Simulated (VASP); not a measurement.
# Te3Se (P6_3/mmc) in VASP: reference runs

How does Te3Se come out in PBE? The cell is run as given and disturbed.

Everything below comes from runs of VASP 6.6.1. Logs are shortened: lines on timing, memory, paths and dates and some standing lists are left out, and cuts for length are marked.

### Step 1. Starting point

It takes space group P6_3/mmc (No. 194, hexagonal). Conventional cell: a = 7.860 Å, b = 7.860 Å, c = 4.302 Å, α = 90.00°, β = 90.00°, γ = 120.00°. Te (site symmetry mm2) has 2 Se at 3.08 Å and 4 Te at 3.17 Å as nearest neighbours. Se (site symmetry -6m2) has 6 Te at 3.08 Å as nearest neighbours.

The cell comes from a database or a generator and needn't be the stable form of this composition.

### Step 2. Single point, PBE

INCAR

```
ALGO = Normal
EDIFF = 1E-7
ENCUT = 520
GGA = PE
ISIF = 2
ISMEAR = -1
LASPH = T
LCHARG = F
LREAL = F
LWAVE = F
NBANDS = 34
NELM = 100
PREC = Accurate
SIGMA = 0.05
```

KPOINTS

```
k-points
0
Gamma
  4 4 6
```

POSCAR

```
Te3Se
1.0
    7.8600859342      0.0000000000      0.0000000000
   -3.9300429671      6.8070340950      0.0000000000
    0.0000000000      0.0000000000      4.3021640000
Te Se
6 2
Direct
    0.1712600050      0.3425200100      0.2500000000
    0.1712600050      0.8287399950      0.2500000000
    0.6574799900      0.8287399950      0.2500000000
    0.8287399950      0.6574799900      0.7500000000
    0.8287399950      0.1712600050      0.7500000000
    0.3425200100      0.1712600050      0.7500000000
    0.3333333333      0.6666666667      0.7500000000
    0.6666666667      0.3333333333      0.2500000000
```

Potentials or basis: VASP PAW PBE potentials, release 64 (Te, Se).

Started as:

```console
> cat potpaw_PBE.64/Te/POTCAR potpaw_PBE.64/Se/POTCAR > POTCAR
> mpirun -np 1 vasp_std > vasp.out
```

OUTCAR:

```text
EDIFF = 1E-7
   ENCUT = 520
   GGA = PE
   ISIF = 2
   ISMEAR = -1
   LASPH = T
   LREAL = F
   NELM = 100
   PREC = Accurate

 ion  position               nearest neighbor table
   1  0.171  0.343  0.250-   7 3.08   7 3.08   5 3.17   5 3.17   6 3.17   6 3.17
   2  0.171  0.829  0.250-   7 3.08   7 3.08   4 3.17   4 3.17   6 3.17   6 3.17
   3  0.657  0.829  0.250-   7 3.08   7 3.08   4 3.17   4 3.17   5 3.17   5 3.17
   4  0.829  0.657  0.750-   8 3.08   8 3.08   2 3.17   2 3.17   3 3.17   3 3.17
   5  0.829  0.171  0.750-   8 3.08   8 3.08   1 3.17   1 3.17   3 3.17   3 3.17
   6  0.343  0.171  0.750-   8 3.08   8 3.08   1 3.17   1 3.17   2 3.17   2 3.17
   7  0.333  0.667  0.750-   2 3.08   2 3.08   3 3.08   3 3.08   1 3.08   1 3.08
   8  0.667  0.333  0.250-   5 3.08   5 3.08   6 3.08   6 3.08   4 3.08   4 3.08

  LATTYP: Found a hexagonal cell.
 ALAT       =     7.8600859342
 C/A-ratio  =     0.5473431253

  Lattice vectors:

 A1 = (   7.8600859342,   0.0000000000,   0.0000000000)
 A2 = (  -3.9300429671,   6.8070340950,   0.0000000000)
 A3 = (   0.0000000000,   0.0000000000,   4.3021640000)

Analysis of symmetry for initial positions (statically):
=====================================================================
 Subroutine PRICEL returns:
 Original cell was already a primitive cell.

 Routine SETGRP: Setting up the symmetry group for a
 hexagonal supercell.

 Subroutine GETGRP returns: Found 24 space group operations
 (whereof 12 operations were pure point group operations)
 out of a pool of 24 trial point group operations.

The static configuration has the point symmetry D_3d.
 The point group associated with its full space group is D_6h.

Analysis of symmetry for dynamics (positions and initial velocities):
=====================================================================
 Subroutine PRICEL returns:
 Original cell was already a primitive cell.

 Routine SETGRP: Setting up the symmetry group for a
 hexagonal supercell.

 Subroutine GETGRP returns: Found 24 space group operations
 (whereof 12 operations were pure point group operations)
 out of a pool of 24 trial point group operations.

The dynamic configuration has the point symmetry D_3d.
 The point group associated with its full space group is D_6h.

 Subroutine INISYM returns: Found 24 space group operations
 (whereof 12 operations are pure point group operations),
 and found     1 'primitive' translations

----------------------------------------------------------------------------------------

                                     Primitive cell

  volume of cell :     230.1824

  direct lattice vectors                    reciprocal lattice vectors
     7.860085934  0.000000000  0.000000000     0.127225072  0.073453430  0.000000000
    -3.930042967  6.807034095  0.000000000     0.000000000  0.146906859  0.000000000
     0.000000000  0.000000000  4.302164000     0.000000000  0.000000000  0.232441162

  length of vectors
     7.860085934  7.860085934  4.302164000     0.146906859  0.146906859  0.232441162

  position of ions in fractional coordinates (direct lattice)
     0.171260005  0.342520010  0.250000000
     0.171260005  0.828739995  0.250000000
     0.657479990  0.828739995  0.250000000
     0.828739995  0.657479990  0.750000000
     0.828739995  0.171260005  0.750000000
     0.342520010  0.171260005  0.750000000
     0.333333333  0.666666667  0.750000000
     0.666666667  0.333333333  0.250000000

  ion indices of the primitive-cell ions
   primitive index   ion index
                 1           1
                 2           2
                 3           3
                 4           4
                 5           5
                 6           6
                 7           7
                 8           8

----------------------------------------------------------------------------------------

 KPOINTS: k-points

Automatic generation of k-mesh.
 Grid dimensions read from file:
 generate k-points for:    4    4    6

 Generating k-lattice:

  Cartesian coordinates                     Fractional coordinates (reciprocal lattice)
     0.031806268  0.018363357  0.000000000     0.250000000 -0.000000000  0.000000000
     0.000000000  0.036726715  0.000000000     0.000000000  0.250000000  0.000000000
     0.000000000  0.000000000  0.038740194     0.000000000  0.000000000  0.166666667

  Length of vectors
     0.036726715  0.036726715  0.038740194

  Shift w.r.t. Gamma in fractional coordinates (k-lattice)
     0.000000000  0.000000000  0.000000000

 Subroutine IBZKPT returns following result:
 ===========================================

 Found     16 irreducible k-points:

 Following reciprocal coordinates:
            Coordinates               Weight
  0.000000  0.000000  0.000000      1.000000
  0.250000 -0.000000  0.000000      6.000000
  0.500000 -0.000000  0.000000      3.000000
  0.250000  0.250000  0.000000      6.000000
  0.000000  0.000000  0.166667      2.000000
  0.250000 -0.000000  0.166667     12.000000
[... 8 lines left out ...]
  0.500000 -0.000000  0.500000      3.000000
  0.250000  0.250000  0.500000      6.000000
   k-points           NKPTS =     16   k-points in BZ     NKDIM =     16   number of bands    NBANDS=     34
   number of dos      NEDOS =    301   number of ions     NIONS =      8
   total plane-waves  NPLWV = 115200
   dimension x,y,z NGX =    60 NGY =   60 NGZ =   32
   dimension x,y,z NGXF=   120 NGYF=  120 NGZF=   64
   ions per type =               6   2
   NGX,Y,Z   is equivalent  to a cutoff of  12.69, 12.69, 12.37 a.u.
   NGXF,Y,Z  is equivalent  to a cutoff of  25.38, 25.38, 24.73 a.u.
 SYSTEM =  unknown system
   PREC   = accura    normal or accurate (medium, high low for compatibility)
   ISTART =      0    job   : 0-new  1-cont  2-samecut
   ICHARG =      2    charge: 1-file 2-atom 10-const
   ISPIN  =      1    spin polarized calculation?
   LNONCOLLINEAR =      F non collinear calculations
   LSORBIT =      F    spin-orbit coupling
   LASPH  =      T    aspherical Exc in radial PAW
   ENCUT  =  520.0 eV  38.22 Ry    6.18 a.u.  14.61 14.61  8.00*2*pi/ulx,y,z
   NELM   =    100;   NELMIN=  2; NELMDL= -5     # of ELM steps
   EDIFF  = 0.1E-06   stopping-criterion for ELM
   LREAL  =      F    real-space projection
   EDIFFG = 0.1E-05   stopping-criterion for IOM
   NSW    =      0    number of steps for IOM
   IBRION =     -1    ionic relax: 0-MD 1-quasi-New 2-CG
   NFREE  =      0    steps in history (QN), initial steepest desc. (CG)
   ISIF   =      2    stress and relaxation
   ISYM   =      2    0-nonsym 1-usesym 2-fastsym
   POTIM  = 0.5000    time-step for ionic-motion
   TEBEG  =    0.0;   TEEND  =   0.0 temperature during run
   PSTRESS=    0.0 pullay stress
   NELECT =      48.0000    total number of electrons
   NUPDOWN=      -1.0000    fix difference up-down
   EMIN   =  10.00;   EMAX   =-10.00  energy-range for DOS
   EFERMI =   0.00;   METHOD = LEGACY
   ISMEAR =    -1;   SIGMA  =   0.05  broadening in eV -4-tet -1-fermi 0-gaus
   EFERMI_NEDOS =   21; number of points for ismear=-14 and -15
   IALGO  =     38    algorithm
   IMIX   =      4    mixing-type and parameters
     AMIX     =   0.40;   BMIX     =  1.00
     AMIX_MAG =   1.60;   BMIX_MAG =  1.00
  volume/ion in A,a.u.               =      28.77       194.17
  Fermi-wavevector in a.u.,A,eV,Ry     =   0.970803  1.834552 12.822930  0.942459
  Thomas-Fermi vector in A             =   2.100968
   LORBIT       =      0    0 simple, 1 ext, 2 COOP (PROOUT), +10 PAW based schemes
   GGA     = PE    functional components
   LHFCALC =     F    Hartree Fock is set to
   AEXX    =    0.0000 exact exchange contribution
   IVDW    =     0    specifies the selected vdW correction
   LEPSILON=     F    determine dielectric tensor
   LRPA    =     F    only Hartree local field effects (RPA)
 non-spin polarized calculation
  energy-cutoff  :      520.00
  volume of cell :      230.18
 maximum number of plane-waves:      6244
 NGX is ok and might be reduce to    60
   NGX = 29   NGY = 29   NGZ = 15

 number of electron      48.0000001 magnetization

 Free energy of the ion-electron system (eV)
  ---------------------------------------------------
  ext. energy  EPLUGINS =         0.00000000
  ---------------------------------------------------
  free energy    TOTEN  =       -24.22320525 eV

  energy without entropy =      -24.17490832  energy(sigma->0) =      -24.19905679

 E-fermi :   6.4919     XC(G=0):  -9.6840

 val. band max:        6.4066133424   @ k =   0.0000   0.0000   0.3333
 cond. band min:       6.4960014652   @ k =   0.0000   0.0000   0.3333
 fundamental gap:      0.0893881228
 Fermi energy:         6.4918762315

 k-point     1 :       0.0000    0.0000    0.0000
  band No.  band energies     occupation
      1      -7.8386      2.00000
      2      -6.8265      2.00000
      3      -5.5937      2.00000
      4      -5.5937      2.00000
      5      -5.1742      2.00000
      6      -4.0603      2.00000
[... 26 lines left out ...]
     33       9.8484      0.00000
     34       9.8485      0.00000

 k-point     2 :       0.2500   -0.0000    0.0000
  band No.  band energies     occupation
      1      -7.7053      2.00000
      2      -6.9421      2.00000
      3      -6.0506      2.00000
      4      -5.6432      2.00000
      5      -4.8560      2.00000
      6      -3.9482      2.00000
[... 26 lines left out ...]
     33      10.1581      0.00000
     34      10.4894      0.00000
[... 479 lines left out ...]
     33      12.6360      0.00000
     34      12.6360      0.00000

 k-point    16 :       0.2500    0.2500    0.5000
  band No.  band energies     occupation
      1      -6.4275      2.00000
      2      -6.4275      2.00000
      3      -5.1162      2.00000
      4      -5.1162      2.00000
      5      -4.8200      2.00000
      6      -4.8200      2.00000
[... 26 lines left out ...]
     33      12.6730      0.00000
     34      12.6730      0.00000

------------------------ aborting loop because EDIFF is reached ----------------------------------------

  FORCE on cell =-STRESS in cart. coord.  units (eV):
  Direction    XX          YY          ZZ          XY          YZ          ZX
  --------------------------------------------------------------------------------------
  -------------------------------------------------------------------------------------
  Total        0.3665626      0.3665626     -0.4330513     -0.0000000      0.0000000      0.0000000
  in kB        2.5514468      2.5514468     -3.0142397     -0.0000000      0.0000000      0.0000000
  external PRESSURE =       0.6962180 kB  Pullay stress =       0.0000000 kB

 VOLUME and BASIS-vectors are now :
 -----------------------------------------------------------------------------
  energy-cutoff  :      520.00
  volume of cell :      230.18
      direct lattice vectors                 reciprocal lattice vectors
     7.860085934  0.000000000  0.000000000     0.127225072  0.073453430  0.000000000
    -3.930042967  6.807034095  0.000000000     0.000000000  0.146906859  0.000000000
     0.000000000  0.000000000  4.302164000     0.000000000  0.000000000  0.232441162

 POSITION                                       TOTAL-FORCE (eV/Angst)
 -----------------------------------------------------------------------------------
      0.00000      2.33155      1.07554         0.000000     -0.003434     -0.000000
     -1.91087      5.64126      1.07554        -0.002974      0.001717      0.000000
      1.91087      5.64126      1.07554         0.002974      0.001717      0.000000
      3.93004      4.47549      3.22662         0.000000      0.003434      0.000000
      5.84091      1.16577      3.22662         0.002974     -0.001717     -0.000000
      2.01918      1.16577      3.22662        -0.002974     -0.001717     -0.000000
     -0.00000      4.53802      3.22662         0.000000      0.000000      0.000000
      3.93004      2.26901      1.07554         0.000000      0.000000      0.000000
 -----------------------------------------------------------------------------------
    total drift:                               -0.000000      0.000000     -0.000000

  FREE ENERGIE OF THE ION-ELECTRON SYSTEM (eV)
  ---------------------------------------------------
  free  energy   TOTEN  =       -24.2232052484 eV

  energy  without entropy=      -24.1749083241  energy(sigma->0) =      -24.19905679
```

Wall time 1.8 min (1 thread of Intel Xeon Platinum 8488C (Sapphire Rapids), shared host); peak memory 0.37 GiB.

Results:

| Quantity | Value |
| --- | --- |
| Free energy | -24.2232 eV |
| Pressure | 0.1 GPa |
| Largest force | 0.003 eV/Å |
| Band gap on the k mesh | none (metal or under the smearing width) |

Forces in eV/Å, atoms in the order of the input:
```
Te   0.000 -0.003  0.000
Te  -0.003  0.002  0.000
Te   0.003  0.002  0.000
Te   0.000  0.003  0.000
Te   0.003 -0.002  0.000
Te  -0.003 -0.002  0.000
Se   0.000  0.000  0.000
Se   0.000  0.000  0.000
```

Levels at points of the mesh, in eV from the Fermi level:
| k point | band 21 | band 22 | band 23 | band 24 | band 25 | band 26 | band 27 | band 28 |
| --- | --- | --- | --- | --- | --- | --- | --- | --- |
| (0.00, 0.00, 0.00) | -1.07 | -0.96 | -0.94 | -0.94 | -0.49 | -0.49 | 0.99 | 0.99 |
| (0.50, 0.00, 0.00) | -0.86 | -0.64 | -0.44 | -0.27 | -0.25 | -0.12 | 1.14 | 1.26 |
| (0.00, 0.00, 0.50) | -0.72 | -0.72 | -0.31 | -0.31 | -0.31 | -0.31 | 0.75 | 0.75 |
| (0.50, 0.00, 0.50) | -1.17 | -1.17 | -0.72 | -0.72 | 1.05 | 1.05 | 1.30 | 1.30 |

Spin-orbit coupling is left out, which matters for the levels of Te.

### Step 3. Single point, PBE (atoms moved at random, drawn with an rms of 0.05 Å)

INCAR

```
PREC     = Accurate       # precision mode
ENCUT    = 520            # plane-wave cutoff, eV
EDIFF    = 1E-7           # SCF threshold, eV
ISMEAR   = -1             # smearing method
SIGMA    = 0.05           # smearing width, eV
LREAL    = F              # projectors in reciprocal space
LASPH    = T              # aspherical terms in the spheres
NELM     = 80             # most SCF steps
ALGO     = Normal         # electronic algorithm
ISIF     = 2              # what is computed and relaxed
LWAVE    = F              # write WAVECAR
LCHARG   = F              # write CHGCAR
GGA      = PE             # functional
NBANDS   = 34             # bands
```

KPOINTS

```
regular mesh
0
Gamma
  4 4 6
```

POSCAR

```
Te3Se
1.0
    7.8600859342      0.0000000000      0.0000000000
   -3.9300429671      6.8070340950      0.0000000000
    0.0000000000      0.0000000000      4.3021640000
Te Se
6 2
Direct
    0.1678150000      0.3419680000      0.2539420000
    0.1690150000      0.8283350000      0.2438420000
    0.6621810000      0.8309600000      0.2598800000
    0.8356770000      0.6565060000      0.7404500000
    0.8261970000      0.1698010000      0.7518250000
    0.3413630000      0.1725950000      0.7564710000
    0.3319600000      0.6640790000      0.7490890000
    0.6707290000      0.3319960000      0.2495950000
```

Potentials or basis: VASP PAW PBE potentials, release 64 (Te, Se).

Started as:

```console
> cat potpaw_PBE.64/Te/POTCAR potpaw_PBE.64/Se/POTCAR > POTCAR
> mpirun -np 1 vasp_std > vasp.out
```

It took 4.8 min on 1 thread of Intel Xeon Platinum 8488C (Sapphire Rapids), shared host; peak memory 0.51 GiB.

It converged, with:

```
Free energy            : -24.2141 eV
Pressure               : 0.1 GPa
Largest force          : 0.137 eV/Å
Band gap on the k mesh : none (metal or under the smearing width)
```

Forces in eV/Å, atoms in the order of the input:
```
Te   0.102  0.073 -0.055
Te   0.055  0.050  0.009
Te  -0.067 -0.030 -0.073
Te  -0.055 -0.011  0.091
Te  -0.021 -0.070  0.021
Te  -0.010  0.006  0.000
Se   0.064 -0.019  0.027
Se  -0.068  0.002 -0.020
```

Stress tensor (GPa, compression positive):
```
 0.38  0.02  0.03
 0.02  0.28 -0.05
 0.03 -0.05 -0.22
```

Levels at points of the mesh, in eV from the Fermi level:
| k point | band 22 | band 23 | band 24 | band 25 | band 26 | band 27 |
| --- | --- | --- | --- | --- | --- | --- |
| (0.00, 0.00, 0.00) | -1.01 | -0.93 | -0.91 | -0.51 | -0.43 | 0.96 |
| (0.50, 0.00, 0.00) | -0.67 | -0.46 | -0.27 | -0.22 | -0.12 | 1.08 |
| (0.00, 0.50, 0.00) | -0.65 | -0.46 | -0.27 | -0.26 | -0.06 | 1.14 |
| (0.50, 0.50, 0.00) | -0.66 | -0.44 | -0.30 | -0.26 | -0.07 | 1.15 |
| (0.00, 0.00, 0.50) | -0.71 | -0.34 | -0.33 | -0.31 | -0.28 | 0.70 |
| (0.50, 0.00, 0.50) | -1.13 | -0.73 | -0.71 | 1.00 | 1.05 | 1.29 |
| (0.00, 0.50, 0.50) | -1.15 | -0.72 | -0.69 | 1.02 | 1.09 | 1.28 |
| (0.50, 0.50, 0.50) | -1.18 | -0.74 | -0.67 | 1.03 | 1.05 | 1.25 |
